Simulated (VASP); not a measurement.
# Sr2CrN3 (P-1) in VASP: single point with PBE

Aim: the single point of Sr2CrN3 with PBE.

All numbers are computed with VASP 6.6.1; they aren't measurements. Logs are shortened: lines on timing, memory, paths and dates and some standing lists are left out, and cuts for length are marked.

## 1. The crystal as given

The typed cell holds 12 atoms: a = 5.691 Å, b = 5.925 Å, c = 6.627 Å, α = 72.72°, β = 68.02°, γ = 64.44°.

## 2. Single point, PBE

INCAR

```
SYSTEM = Sr2CrN3
PREC     = Accurate       ! precision mode
ENCUT    = 520            ! plane-wave cutoff, eV
EDIFF    = 1E-7           ! SCF threshold, eV
ISMEAR   = -1             ! smearing method
SIGMA    = 0.1            ! smearing width, eV
LREAL    = .FALSE.        ! projectors in reciprocal space
LASPH    = .TRUE.         ! aspherical terms in the spheres
NELM     = 100            ! most SCF steps
ALGO     = Fast           ! electronic algorithm
ISIF     = 2              ! what is computed and relaxed
LWAVE    = .FALSE.        ! write WAVECAR
LCHARG   = .TRUE.         ! write CHGCAR
GGA      = PE             ! functional
LELF     = .TRUE.         ! ELF
LVHAR    = .TRUE.       
NBANDS   = 59             ! bands
```

KPOINTS

```
Automatic mesh
0
Gamma
  4 4 3
  0 0.5 0
```

POSCAR

```
Sr2CrN3
1.0
    5.6911780000      0.0000000000      0.0000000000
    2.5569050000      5.3452970000      0.0000000000
    2.4803100000      0.9960430000      6.0645390000
Sr Cr N
4 2 6
Direct
    0.3431200000      0.0543600000      0.8048800000
    0.6568800000      0.9456400000      0.1951200000
    0.0839800000      0.6841600000      0.6707600000
    0.9160200000      0.3158400000      0.3292400000
    0.3598600000      0.5581800000      0.1836800000
    0.6401400000      0.4418200000      0.8163200000
    0.1290000000      0.8568000000      0.2391000000
    0.8710000000      0.1432000000      0.7609000000
    0.3090000000      0.4133000000      0.9924000000
    0.6910000000      0.5867000000      0.0076000000
    0.3997000000      0.3369000000      0.4122000000
    0.6003000000      0.6631000000      0.5878000000
```

Potentials or basis: VASP PAW PBE potentials, release 64 (Sr_sv, Cr_pv, N).

Launch:

```
$ cat potpaw_PBE.64/Sr_sv/POTCAR potpaw_PBE.64/Cr_pv/POTCAR potpaw_PBE.64/N/POTCAR > POTCAR
$ mpirun -np 1 vasp_std > vasp.out
```

OUTCAR:

```text
SYSTEM = Sr2CrN3
   PREC = Accurate
   ENCUT = 520
   EDIFF = 1E-7
   ISMEAR = -1
   LREAL = .FALSE.
   LASPH = .TRUE.
   NELM = 100
   ISIF = 2
   GGA = PE

 ion  position               nearest neighbor table
   1  0.343  0.054  0.805-   8 2.62  11 2.63  12 2.66   9 2.67   7 2.78  10 2.91   8 3.16   5 3.24
                             6 3.27   3 3.34   6 3.42   2 3.43   3 3.56   6 3.64   3 3.71   4 3.74
   2  0.657  0.946  0.195-   7 2.62  12 2.63  11 2.66  10 2.67   8 2.78   9 2.91   7 3.16   6 3.24
                             5 3.27   4 3.34   5 3.42   1 3.43   4 3.56   5 3.64   4 3.71   3 3.74
   3  0.084  0.684  0.671-   8 2.61  10 2.63   9 2.65  11 2.65   7 2.69  12 2.73  12 3.06   6 3.14
                             5 3.17   6 3.25   1 3.34   1 3.56   4 3.68   1 3.71   2 3.74   5 4.01
   4  0.916  0.316  0.329-   7 2.61   9 2.63  10 2.65  12 2.65   8 2.69  11 2.73  11 3.06   5 3.14
                             6 3.17   5 3.25   2 3.34   2 3.56   3 3.68   2 3.71   1 3.74   6 4.01
   5  0.360  0.558  0.184-  11 1.70   7 1.74  10 1.86   9 1.89   6 2.47   4 3.14   3 3.17   1 3.24
                             4 3.25   2 3.27   2 3.42   2 3.64   3 4.01
   6  0.640  0.442  0.816-  12 1.70   8 1.74   9 1.86  10 1.89   5 2.47   3 3.14   4 3.17   2 3.24
                             3 3.25   1 3.27   1 3.42   1 3.64   4 4.01
   7  0.129  0.857  0.239-   5 1.74   4 2.61   2 2.62   3 2.69   1 2.78   2 3.16
   8  0.871  0.143  0.761-   6 1.74   3 2.61   1 2.62   4 2.69   2 2.78   1 3.16
   9  0.309  0.413  0.992-   6 1.86   5 1.89   4 2.63   3 2.65   1 2.67   2 2.91
  10  0.691  0.587  0.008-   5 1.86   6 1.89   3 2.63   4 2.65   2 2.67   1 2.91
  11  0.400  0.337  0.412-   5 1.70   1 2.63   3 2.65   2 2.66   4 2.73   4 3.06
  12  0.600  0.663  0.588-   6 1.70   2 2.63   4 2.65   1 2.66   3 2.73   3 3.06

  Warning from LATTYP: Got some problem with cell dimensions!
  Tried to take original basis but could not verify dimensions!
  LATTYP: Found a triclinic cell.
 ALAT       =    13.8596407832
 B/A-ratio  =     1.0771567219
 C/A-ratio  =     0.8884264521
 COS(alpha) =     0.0025287798
 COS(beta)  =     0.4591186372
 COS(gamma) =     0.8865769646

  Lattice vectors:

 A1 = ( -10.7283930000,  -6.3413400000,  -6.0645390000)
 A2 = ( -13.9392610000,  -5.3452970000,   0.0000000000)
 A3 = (   0.7305580000,  -1.9920860000, -12.1290780000)

Analysis of symmetry for initial positions (statically):
=====================================================================
 Subroutine PRICEL returns:
 Original cell was already a primitive cell.

 Routine SETGRP: Setting up the symmetry group for a
 triclinic supercell.

 Subroutine GETGRP returns: Found  2 space group operations
 (whereof  2 operations were pure point group operations)
 out of a pool of  2 trial point group operations.

The static configuration has the point symmetry S_2 .

Analysis of symmetry for dynamics (positions and initial velocities):
=====================================================================
 Subroutine PRICEL returns:
 Original cell was already a primitive cell.

 Routine SETGRP: Setting up the symmetry group for a
 triclinic supercell.

 Subroutine GETGRP returns: Found  2 space group operations
 (whereof  2 operations were pure point group operations)
 out of a pool of  2 trial point group operations.

The dynamic configuration has the point symmetry S_2 .

 Subroutine INISYM returns: Found  2 space group operations
 (whereof  2 operations are pure point group operations),
 and found     1 'primitive' translations

----------------------------------------------------------------------------------------

                                     Primitive cell

  volume of cell :     184.4896

  direct lattice vectors                    reciprocal lattice vectors
     5.691178000  0.000000000  0.000000000     0.175710547 -0.084050554 -0.058058603
     2.556905000  5.345297000  0.000000000     0.000000000  0.187080344 -0.030726172
     2.480310000  0.996043000  6.064539000     0.000000000  0.000000000  0.164892995

  length of vectors
     5.691178000  5.925366081  6.627418248     0.203247370  0.189586794  0.164892995

  position of ions in fractional coordinates (direct lattice)
     0.343120000  0.054360000  0.804880000
     0.656880000  0.945640000  0.195120000
     0.083980000  0.684160000  0.670760000
[... 36 lines left out ...]
     0.043927637 -0.021012639 -0.014514651     0.250000000  0.000000000  0.000000000
     0.000000000  0.046770086 -0.007681543     0.000000000  0.250000000  0.000000000
     0.000000000  0.000000000  0.054964332     0.000000000  0.000000000  0.333333333

  Length of vectors
     0.050811843  0.047396699  0.054964332

  Shift w.r.t. Gamma in fractional coordinates (k-lattice)
     0.000000000  0.500000000  0.000000000

 Subroutine IBZKPT returns following result:
 ===========================================

 Found     24 irreducible k-points:

 Following reciprocal coordinates:
            Coordinates               Weight
  0.000000  0.125000 -0.000000      2.000000
  0.250000  0.125000 -0.000000      2.000000
  0.500000  0.125000 -0.000000      2.000000
 -0.250000  0.125000  0.000000      2.000000
  0.000000  0.375000  0.000000      2.000000
  0.250000  0.375000 -0.000000      2.000000
[... 16 lines left out ...]
  0.500000 -0.125000  0.333333      2.000000
 -0.250000 -0.125000  0.333333      2.000000
   k-points           NKPTS =     24   k-points in BZ     NKDIM =     24   number of bands    NBANDS=     59
   number of dos      NEDOS =    301   number of ions     NIONS =     12
   total plane-waves  NPLWV = 100800
   dimension x,y,z NGX =    42 NGY =   48 NGZ =   50
   dimension x,y,z NGXF=    84 NGYF=   96 NGZF=  100
   ions per type =               4   2   6
   NGX,Y,Z   is equivalent  to a cutoff of  12.27, 13.47, 12.54 a.u.
   NGXF,Y,Z  is equivalent  to a cutoff of  24.54, 26.93, 25.08 a.u.
 SYSTEM =  Sr2CrN3
   PREC   = accura    normal or accurate (medium, high low for compatibility)
   ISTART =      0    job   : 0-new  1-cont  2-samecut
   ICHARG =      2    charge: 1-file 2-atom 10-const
   ISPIN  =      1    spin polarized calculation?
   LNONCOLLINEAR =      F non collinear calculations
   LSORBIT =      F    spin-orbit coupling
   LASPH  =      T    aspherical Exc in radial PAW
   ENCUT  =  520.0 eV  38.22 Ry    6.18 a.u.  10.58 11.02 12.32*2*pi/ulx,y,z
   NELM   =    100;   NELMIN=  2; NELMDL= -5     # of ELM steps
   EDIFF  = 0.1E-06   stopping-criterion for ELM
   LREAL  =      F    real-space projection
   EDIFFG = 0.1E-05   stopping-criterion for IOM
   NSW    =      0    number of steps for IOM
   IBRION =     -1    ionic relax: 0-MD 1-quasi-New 2-CG
   NFREE  =      0    steps in history (QN), initial steepest desc. (CG)
   ISIF   =      2    stress and relaxation
   ISYM   =      2    0-nonsym 1-usesym 2-fastsym
   POTIM  = 0.5000    time-step for ionic-motion
   TEBEG  =    0.0;   TEEND  =   0.0 temperature during run
   PSTRESS=    0.0 pullay stress
   NELECT =      94.0000    total number of electrons
   NUPDOWN=      -1.0000    fix difference up-down
   EMIN   =  10.00;   EMAX   =-10.00  energy-range for DOS
   EFERMI =   0.00;   METHOD = LEGACY
   ISMEAR =    -1;   SIGMA  =   0.10  broadening in eV -4-tet -1-fermi 0-gaus
   EFERMI_NEDOS =   21; number of points for ismear=-14 and -15
   IALGO  =     68    algorithm
   IMIX   =      4    mixing-type and parameters
     AMIX     =   0.40;   BMIX     =  1.00
     AMIX_MAG =   1.60;   BMIX_MAG =  1.00
  volume/ion in A,a.u.               =      15.37       103.75
  Fermi-wavevector in a.u.,A,eV,Ry     =   1.307556  2.470922 23.261905  1.709702
  Thomas-Fermi vector in A             =   2.438282
   LORBIT       =      0    0 simple, 1 ext, 2 COOP (PROOUT), +10 PAW based schemes
   GGA     = PE    functional components
   LHFCALC =     F    Hartree Fock is set to
   AEXX    =    0.0000 exact exchange contribution
   IVDW    =     0    specifies the selected vdW correction
   LEPSILON=     F    determine dielectric tensor
   LRPA    =     F    only Hartree local field effects (RPA)
 non-spin polarized calculation
 RMM-DIIS sequential band-by-band and
  energy-cutoff  :      520.00
  volume of cell :      184.49
 maximum number of plane-waves:      4985
   NGX = 21   NGY = 23   NGZ = 25

 number of electron      93.9999998 magnetization

 Free energy of the ion-electron system (eV)
  ---------------------------------------------------
  ext. energy  EPLUGINS =         0.00000000
  ---------------------------------------------------
  free energy    TOTEN  =       -86.84083256 eV

  energy without entropy =      -86.82866082  energy(sigma->0) =      -86.83474669

 E-fermi :   4.9899     XC(G=0): -10.4253

 val. band max:        4.5551267228   @ k =   0.2500   0.3750  -0.0000
 cond. band min:       5.3346786308   @ k =   0.0000   0.1250  -0.0000
 fundamental gap:      0.7795519080
 Fermi energy:         4.9899499992

 k-point     1 :       0.0000    0.1250   -0.0000
  band No.  band energies     occupation
      1     -39.3699      2.00000
      2     -39.3352      2.00000
      3     -39.1752      2.00000
      4     -38.8295      2.00000
      5     -38.8202      2.00000
      6     -38.7619      2.00000
[... 1477 lines left out ...]
     58       8.8711      0.00000
     59       9.2112      0.00000

------------------------ aborting loop because EDIFF is reached ----------------------------------------

  FORCE on cell =-STRESS in cart. coord.  units (eV):
  Direction    XX          YY          ZZ          XY          YZ          ZX
  --------------------------------------------------------------------------------------
  -------------------------------------------------------------------------------------
  Total        3.2516421      3.7712962      3.6466387     -0.0696314     -0.4549253     -0.0994421
  in kB       28.2384932     32.7513659     31.6687935     -0.6047055     -3.9507441     -0.8635928
  external PRESSURE =      30.8862176 kB  Pullay stress =       0.0000000 kB

 VOLUME and BASIS-vectors are now :
 -----------------------------------------------------------------------------
  energy-cutoff  :      520.00
  volume of cell :      184.49
      direct lattice vectors                 reciprocal lattice vectors
     5.691178000  0.000000000  0.000000000     0.175710547 -0.084050554 -0.058058603
     2.556905000  5.345297000  0.000000000     0.000000000  0.187080344 -0.030726172
     2.480310000  0.996043000  6.064539000     0.000000000  0.000000000  0.164892995

 POSITION                                       TOTAL-FORCE (eV/Angst)
 -----------------------------------------------------------------------------------
      4.08810      1.09227      4.88123        -0.020877      0.008259     -0.066972
      6.64029      5.24907      1.18331         0.020877     -0.008259      0.066972
      3.89097      4.32514      4.06785         0.015573      0.044301     -0.024855
      6.83742      2.01620      1.99669        -0.015573     -0.044301      0.024855
      3.93082      3.16659      1.11393        -0.030253      0.026531     -0.243254
      6.79757      3.17475      4.95060         0.030253     -0.026531      0.243254
      3.51796      4.81800      1.45003        -0.014874      0.002175      0.002144
      7.21043      1.52334      4.61451         0.014874     -0.002175     -0.002144
      5.27680      3.19768      6.01845         0.013999      0.040117      0.052802
      5.45159      3.14366      0.04609        -0.013999     -0.040117     -0.052802
      4.15857      2.21140      2.49980         0.013896     -0.093467      0.122553
      6.56982      4.12994      3.56474        -0.013896      0.093467     -0.122553
 -----------------------------------------------------------------------------------
    total drift:                                0.000000      0.000000      0.000000

  FREE ENERGIE OF THE ION-ELECTRON SYSTEM (eV)
  ---------------------------------------------------
  free  energy   TOTEN  =       -86.8408325611 eV

  energy  without entropy=      -86.8286608236  energy(sigma->0) =      -86.83474669
```

Wall time 15 min (1 thread of Intel Xeon Platinum 8488C (Sapphire Rapids), shared host); peak memory 0.44 GiB.

What came out:

```
Free energy            : -86.8408 eV
Pressure               : 3.1 GPa
Largest force          : 0.247 eV/Å
Band gap on the k mesh : 0.78 eV, indirect (least direct gap 0.86 eV)
```

Forces in eV/Å, atoms in the order of the input:
```
Sr  -0.021  0.008 -0.067
Sr   0.021 -0.008  0.067
Sr   0.016  0.044 -0.025
Sr  -0.016 -0.044  0.025
Cr  -0.030  0.027 -0.243
Cr   0.030 -0.027  0.243
N   -0.015  0.002  0.002
N    0.015 -0.002 -0.002
N    0.014  0.040  0.053
N   -0.014 -0.040 -0.053
N    0.014 -0.093  0.123
N   -0.014  0.093 -0.123
```

Stress tensor (GPa, compression positive):
```
 2.82 -0.06 -0.09
-0.06  3.28 -0.40
-0.09 -0.40  3.17
```
